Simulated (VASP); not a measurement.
# Si7WO16 (a cell with a defect): single point with LDA

System: Si7WO16 (a cell with a defect).

```
Si W O
1.0
     0.00000    5.08139    7.09441
     5.08139    0.00000    7.09441
     5.08139    5.08139    0.00000
Si W O
7 1 16
Direct
  0.24818 0.25163 0.44923
  0.75296 0.74789 0.94861
  0.04174 0.68798 0.15318
  0.59018 0.15183 0.60573
  0.41075 0.84782 0.34724
  0.95927 0.31162 0.88256
  0.00039 0.99984 0.30689
  0.50045 0.49993 0.80028
  0.11104 0.21630 0.67624
  0.58128 0.73810 0.15329
  0.48279 0.32640 0.75509
  0.96060 0.85655 0.27266
  0.42026 0.26118 0.47194
  0.89063 0.78278 0.00281
  0.20709 0.85464 0.40565
  0.72858 0.35931 0.89884
  0.03965 0.14380 0.09001
  0.51783 0.67372 0.56405
  0.36917 0.05958 0.33652
  0.90401 0.53222 0.86456
  0.27281 0.63992 0.98709
  0.79428 0.14440 0.46798
  0.09681 0.46760 0.30104
  0.63119 0.94034 0.76547
```

```json
{
  "Program": "VASP 6.6.1",
  "Task": "single point",
  "Functional": "LDA",
  "Potentials or basis": "VASP PAW LDA potentials, release 64 (Si, W_sv, O)",
  "Cutoff": "520 eV",
  "k mesh": "1 × 1 × 1, shifted",
  "Occupations": "fermi-dirac, width 0.01 eV",
  "Spin": "no spin polarisation"
}
```

```
Largest force : 0.406 eV/Å
```

Forces on the atoms (eV/Å):
```
Si  -0.047 -0.021  0.008
Si  -0.018 -0.047 -0.009
Si   0.011 -0.034  0.040
Si   0.071 -0.030  0.008
Si  -0.033  0.074 -0.012
Si  -0.039  0.010 -0.038
Si   0.025  0.027  0.000
W   -0.008  0.003 -0.006
O    0.199 -0.065  0.285
O    0.184  0.000  0.312
O   -0.296 -0.004  0.160
O   -0.178  0.058  0.254
O    0.002  0.184 -0.316
O   -0.064  0.197 -0.283
O   -0.029 -0.239  0.324
O   -0.056  0.036  0.323
O    0.051 -0.180 -0.252
O   -0.001 -0.297 -0.162
O    0.183  0.091 -0.247
O    0.172 -0.016 -0.279
O    0.038 -0.065 -0.322
O   -0.243 -0.036 -0.323
O   -0.014  0.167  0.280
O    0.090  0.185  0.256
```

Levels at points of the mesh, in eV from the Fermi level:
| k point | band 65 | band 66 | band 67 | band 68 | band 69 | band 70 | band 71 | band 72 |
| --- | --- | --- | --- | --- | --- | --- | --- | --- |
| (0.25, 0.25, 0.25) | -0.83 | -0.62 | -0.58 | -0.36 | 2.90 | 3.10 | 4.33 | 4.62 |

Wall time 3.4 min on 1 thread of Intel(R) Xeon(R) Platinum 8488C (Sapphire Rapids), on a shared host, peak memory 0.47 GiB.

Caveat: the k points lie up to 0.98 Å⁻¹ apart; the cell carries a net charge on a neutralising background, which shifts energy and pressure; the cell is charged against a uniform background, so pressure and absolute levels hang on convention; spin-orbit coupling is left out, which moves the levels of the heavy elements.
